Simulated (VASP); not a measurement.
# AlOs (Pm-3m) in VASP: a series of runs, part 2 of 2

VASP 6.6.1. Earlier steps stand in the parts before.

## Step 3: Relaxation of cell and atoms, r2SCAN

This run uses another cell than the first one, of 13.42 Å³/atom.

POSCAR

```
AlOs
1.0
    2.9942679076      0.0000000000      0.0000000000
    0.0000000000      2.9942679076      0.0000000000
    0.0000000000      0.0000000000      2.9942679076
Al Os
1 1
Direct
    0.0000000000      0.0000000000      0.0000000000
    0.5000000000      0.5000000000      0.5000000000
```

INCAR.step1

```
SYSTEM = AlOs
PREC     = Accurate       ! precision mode
ENCUT    = 600            ! plane-wave cutoff, eV
ISMEAR   = -1             ! smearing method
SIGMA    = 0.15           ! smearing width, eV
LREAL    = .False.        ! projectors in reciprocal space
LASPH    = .True.         ! aspherical terms in the spheres
NELM     = 60             ! most SCF steps
GGA      = PE             ! functional
ALGO     = Normal         ! electronic algorithm
EDIFF    = 1E-4           ! SCF threshold, eV
LWAVE    = .True.         ! write WAVECAR
LCHARG   = .False.        ! write CHGCAR
```

INCAR.step2

```
SYSTEM = AlOs
PREC     = Accurate       ! precision mode
ENCUT    = 600            ! plane-wave cutoff, eV
EDIFF    = 1E-6           ! SCF threshold, eV
ISMEAR   = -1             ! smearing method
SIGMA    = 0.15           ! smearing width, eV
LREAL    = .False.        ! projectors in reciprocal space
LASPH    = .True.         ! aspherical terms in the spheres
NELM     = 60             ! most SCF steps
ALGO     = Normal         ! electronic algorithm
ISIF     = 3              ! what is computed and relaxed
LWAVE    = .False.        ! write WAVECAR
LCHARG   = .False.        ! write CHGCAR
METAGGA  = R2SCAN         ! meta-GGA
LMIXTAU  = .True.       
IBRION   = 2              ! ionic algorithm
NSW      = 80             ! ionic steps
EDIFFG   = -0.001         ! ionic threshold
ISTART   = 1
```

KPOINTS

```
Automatic mesh
0
Gamma
  14 14 14
  0 0 0
```

Potentials or basis: VASP PAW PBE potentials, release 64 (Al, Os).

Launch:

```console
cat potpaw_PBE.64/Al/POTCAR potpaw_PBE.64/Os/POTCAR > POTCAR
cp INCAR.step1 INCAR
mpirun -np 1 vasp_std > vasp.out
cp INCAR.step2 INCAR
mpirun -np 1 vasp_std > vasp.out
```

OUTCAR:

```text
SYSTEM = AlOs
   PREC = Accurate
   ENCUT = 600
   EDIFF = 1E-6
   ISMEAR = -1
   LREAL = .False.
   LASPH = .True.
   NELM = 60
   ISIF = 3
   METAGGA = R2SCAN
   IBRION = 2
   NSW = 80
   EDIFFG = -0.001
   ISTART = 1

 ion  position               nearest neighbor table
   1  0.000  0.000  0.000-   2 2.59   2 2.59   2 2.59   2 2.59   2 2.59   2 2.59   2 2.59   2 2.59

   2  0.500  0.500  0.500-   1 2.59   1 2.59   1 2.59   1 2.59   1 2.59   1 2.59   1 2.59   1 2.59

  LATTYP: Found a simple cubic cell.
 ALAT       =     2.9942679076

  Lattice vectors:

 A1 = (   2.9942679076,   0.0000000000,   0.0000000000)
 A2 = (   0.0000000000,   2.9942679076,   0.0000000000)
 A3 = (   0.0000000000,   0.0000000000,   2.9942679076)

Analysis of symmetry for initial positions (statically):
=====================================================================
 Subroutine PRICEL returns:
 Original cell was already a primitive cell.

 Routine SETGRP: Setting up the symmetry group for a
 simple cubic supercell.

 Subroutine GETGRP returns: Found 48 space group operations
 (whereof 48 operations were pure point group operations)
 out of a pool of 48 trial point group operations.

The static configuration has the point symmetry O_h .

Analysis of symmetry for dynamics (positions and initial velocities):
=====================================================================
 Subroutine PRICEL returns:
 Original cell was already a primitive cell.

 Routine SETGRP: Setting up the symmetry group for a
 simple cubic supercell.

 Subroutine GETGRP returns: Found 48 space group operations
 (whereof 48 operations were pure point group operations)
 out of a pool of 48 trial point group operations.

The dynamic configuration has the point symmetry O_h .

 Subroutine INISYM returns: Found 48 space group operations
 (whereof 48 operations are pure point group operations),
 and found     1 'primitive' translations

----------------------------------------------------------------------------------------

                                     Primitive cell

  volume of cell :      26.8455

  direct lattice vectors                    reciprocal lattice vectors
     2.994267908  0.000000000  0.000000000     0.333971452  0.000000000  0.000000000
     0.000000000  2.994267908  0.000000000     0.000000000  0.333971452  0.000000000
     0.000000000  0.000000000  2.994267908     0.000000000  0.000000000  0.333971452

  length of vectors
     2.994267908  2.994267908  2.994267908     0.333971452  0.333971452  0.333971452

  position of ions in fractional coordinates (direct lattice)
     0.000000000  0.000000000  0.000000000
     0.500000000  0.500000000  0.500000000

  ion indices of the primitive-cell ions
   primitive index   ion index
                 1           1
                 2           2

----------------------------------------------------------------------------------------

 KPOINTS: Automatic mesh

Automatic generation of k-mesh.
 Grid dimensions read from file:
[... 45 lines left out ...]
  0.357143  0.214286  0.000000     24.000000
 [... further k-points ...]
   k-points           NKPTS =    120   k-points in BZ     NKDIM =    120   number of bands    NBANDS=      9
   number of dos      NEDOS =    301   number of ions     NIONS =      2
   total plane-waves  NPLWV =  13824
   dimension x,y,z NGX =    24 NGY =   24 NGZ =   24
   dimension x,y,z NGXF=    48 NGYF=   48 NGZF=   48
   ions per type =               1   1
   NGX,Y,Z   is equivalent  to a cutoff of  13.33, 13.33, 13.33 a.u.
   NGXF,Y,Z  is equivalent  to a cutoff of  26.65, 26.65, 26.65 a.u.
 SYSTEM =  AlOs
   PREC   = accura    normal or accurate (medium, high low for compatibility)
   ISTART =      1    job   : 0-new  1-cont  2-samecut
   ICHARG =      0    charge: 1-file 2-atom 10-const
   ISPIN  =      1    spin polarized calculation?
   LNONCOLLINEAR =      F non collinear calculations
   LSORBIT =      F    spin-orbit coupling
   LASPH  =      T    aspherical Exc in radial PAW
   ENCUT  =  600.0 eV  44.10 Ry    6.64 a.u.   5.98  5.98  5.98*2*pi/ulx,y,z
   NELM   =     60;   NELMIN=  2; NELMDL=  0     # of ELM steps
   EDIFF  = 0.1E-05   stopping-criterion for ELM
   LREAL  =      F    real-space projection
   EDIFFG = -.1E-02   stopping-criterion for IOM
   NSW    =     80    number of steps for IOM
   IBRION =      2    ionic relax: 0-MD 1-quasi-New 2-CG
   NFREE  =      1    steps in history (QN), initial steepest desc. (CG)
   ISIF   =      3    stress and relaxation
   ISYM   =      2    0-nonsym 1-usesym 2-fastsym
   POTIM  = 0.5000    time-step for ionic-motion
   TEBEG  =    0.0;   TEEND  =   0.0 temperature during run
   PSTRESS=    0.0 pullay stress
   NELECT =      11.0000    total number of electrons
   NUPDOWN=      -1.0000    fix difference up-down
   EMIN   =  10.00;   EMAX   =-10.00  energy-range for DOS
   EFERMI =   0.00;   METHOD = LEGACY
   ISMEAR =    -1;   SIGMA  =   0.15  broadening in eV -4-tet -1-fermi 0-gaus
   EFERMI_NEDOS =   21; number of points for ismear=-14 and -15
   IALGO  =     38    algorithm
   IMIX   =      4    mixing-type and parameters
     AMIX     =   0.40;   BMIX     =  1.00
     AMIX_MAG =   1.60;   BMIX_MAG =  1.00
  volume/ion in A,a.u.               =      13.42        90.58
  Fermi-wavevector in a.u.,A,eV,Ry     =   1.215948  2.297809 20.116622  1.478530
  Thomas-Fermi vector in A             =   2.351318
   LORBIT       =      0    0 simple, 1 ext, 2 COOP (PROOUT), +10 PAW based schemes
   METAGGA = R2SCAN    functional components
   LHFCALC =     F    Hartree Fock is set to
   AEXX    =    0.0000 exact exchange contribution
   IVDW    =     0    specifies the selected vdW correction
   LEPSILON=     F    determine dielectric tensor
   LRPA    =     F    only Hartree local field effects (RPA)
 conjugate gradient relaxation of ions
 non-spin polarized calculation
  energy-cutoff  :      600.00
  volume of cell :       26.85
 maximum number of plane-waves:       916
 NGX is ok and might be reduce to    24
   NGX = 11   NGY = 11   NGZ = 11

--------------------------------------- Ionic step        1  -------------------------------------------

 number of electron      11.0000001 magnetization

 Free energy of the ion-electron system (eV)
  ---------------------------------------------------
  ext. energy  EPLUGINS =         0.00000000
  ---------------------------------------------------
  free energy    TOTEN  =       -60.73966750 eV

  energy without entropy =      -60.64565333  energy(sigma->0) =      -60.69266042

------------------------ aborting loop because EDIFF is reached ----------------------------------------

  FORCE on cell =-STRESS in cart. coord.  units (eV):
  Direction    XX          YY          ZZ          XY          YZ          ZX
  --------------------------------------------------------------------------------------
  -------------------------------------------------------------------------------------
  Total        0.2284298      0.2284298      0.2284298      0.0000000      0.0000000      0.0000000
  in kB       13.6329955     13.6329955     13.6329955      0.0000000      0.0000000      0.0000000
  external PRESSURE =      13.6329955 kB  Pullay stress =       0.0000000 kB
[... 59 lines left out ...]
--------------------------------------- Ionic step        3  -------------------------------------------

 number of electron      11.0000001 magnetization

 Free energy of the ion-electron system (eV)
  ---------------------------------------------------
  ext. energy  EPLUGINS =         0.00000000
  ---------------------------------------------------
  free energy    TOTEN  =       -60.74027172 eV

  energy without entropy =      -60.64555813  energy(sigma->0) =      -60.69291492

 E-fermi :   8.8212     XC(G=0): -13.6812

 val. band max:        8.8207115664   @ k =   0.5000   0.5000   0.3571
 cond. band min:       8.8229637401   @ k =   0.5000   0.2143   0.2143
 fundamental gap:      0.0022521737
 Fermi energy:         8.8212040197

 k-point     1 :       0.0000    0.0000    0.0000
  band No.  band energies     occupation
      1      -2.6555      2.00000
      2       4.5185      2.00000
      3       4.5185      2.00000
      4       9.2182      0.13240
      5       9.2182      0.13240
      6       9.2182      0.13240
      7      14.8234      0.00000
      8      14.8234      0.00000
      9      14.8234      0.00000
[... 265 lines left out ...]
 k-point    24 :       0.3571    0.2143    0.0000
  band No.  band energies     occupation
      1       0.6252      2.00000
      2       3.9238      2.00000
      3       5.7141      2.00000
      4       6.7910      2.00000
      5       7.3969      1.99985
      6       8.5025      1.78656
      7      11.9183      0.00000
      8      15.3286      0.00000
      9      17.9389      0.00000

 [... further k-points ...]
[... 5 lines left out ...]
  --------------------------------------------------------------------------------------
  -------------------------------------------------------------------------------------
  Total        0.0000529      0.0000529      0.0000529     -0.0000000     -0.0000000      0.0000000
  in kB        0.0031421      0.0031421      0.0031421     -0.0000000     -0.0000000      0.0000000
  external PRESSURE =       0.0031421 kB  Pullay stress =       0.0000000 kB
[... 17 lines left out ...]
  FREE ENERGIE OF THE ION-ELECTRON SYSTEM (eV)
  ---------------------------------------------------
  free  energy   TOTEN  =       -60.7402717216 eV

  energy  without entropy=      -60.6455581265  energy(sigma->0) =      -60.69291492

 reached required accuracy - stopping structural energy minimisation
```

Run time: 1.8 min. Hardware: 1 thread of Intel Xeon 6975P-C (Granite Rapids), shared host; peak memory 0.19 GiB.

Results:

```
Free energy                           : -60.7403 eV
Relaxed volume                        : 13.49 Å³/atom
Relaxed cell                          : a = 3.000 Å, b = 3.000 Å, c = 3.000 Å, α = 90.00°, β = 90.00°, γ = 90.00°
Space group after relaxing (to 0.1 Å) : Pm-3m (No. 221)
Energy gained by relaxing             : 0.3 meV/atom
Ionic steps                           : 3
Pressure after relaxing               : 0.0 GPa
Band gap on the k mesh                : zero (an odd number of electrons rules out a gap without spin polarisation)
```

The path:
```
step  energy change (eV)  largest force (eV/Å)  pressure (GPa)  volume (Å³)
   1              0.0000                0.0000            1.36        26.85
   2              0.0021                0.0000           -2.81        27.29
   3             -0.0006                0.0000            0.00        26.99
```

Final structure:
```cif
data_structure
_symmetry_space_group_name_H-M 'P 1'
_symmetry_Int_Tables_number 1
_cell_length_a 2.9995
_cell_length_b 2.9995
_cell_length_c 2.9995
_cell_angle_alpha 90.000
_cell_angle_beta 90.000
_cell_angle_gamma 90.000
_cell_volume 26.99
loop_
_atom_site_label
_atom_site_type_symbol
_atom_site_fract_x
_atom_site_fract_y
_atom_site_fract_z
_atom_site_occupancy
Al1 Al 0.00000 0.00000 0.00000 1
Os1 Os 0.50000 0.50000 0.50000 1
```

Caveat: the PAW data sets were made with another functional, which shifts forces and pressure a little; spin-orbit coupling is left out, which moves the levels of the heavy elements.
